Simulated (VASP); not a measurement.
# CSO: phonons with rev-vdW-DF2

The system is CSO.

```
C S O
1.0
     2.69392    1.55534    1.83698
    -2.69392    1.55534    1.83698
     0.00000   -3.11067    1.83698
C S O
1 1 1
Direct
  0.79933 0.79933 0.79933
  0.51808 0.51808 0.51808
  0.01278 0.01278 0.01278
```

The cell comes from a database or a generator and needn't be the stable form of this composition.

```json
{
 "Program": "VASP 6.6.1",
 "Task": "phonons",
 "Functional": "rev-vdW-DF2",
 "Potentials or basis": "VASP PAW PBE potentials, release 64 (C, S, O)",
 "Cutoff": "600 eV",
 "k mesh": "7 × 7 × 7",
 "Occupations": "gaussian, width 0.03 eV",
 "Spin": "no spin polarisation",
 "By perturbation theory": "no",
 "Further INCAR settings": "ALGO = Normal; EDIFF = 1e-08; IBRION = 6; POTIM = 0.015; NSW = 1"
}
```

```
Highest phonon frequency at Γ, LO-TO splitting left out : 1990 cm⁻¹
```

Phonon frequencies in cm⁻¹ (negative: imaginary):
```tsv
q point	frequencies
(0.000, 0.000, 0.000)	0 0 0 178 178 476 476 880 1990
```

Wall time 7.7 min on 2 MPI ranks on AMD EPYC 9R45 (Zen 5), with other jobs on the host, peak memory 0.45 GiB a rank.

Caveat: the standard files for N, O and F lose accuracy on very short bonds.
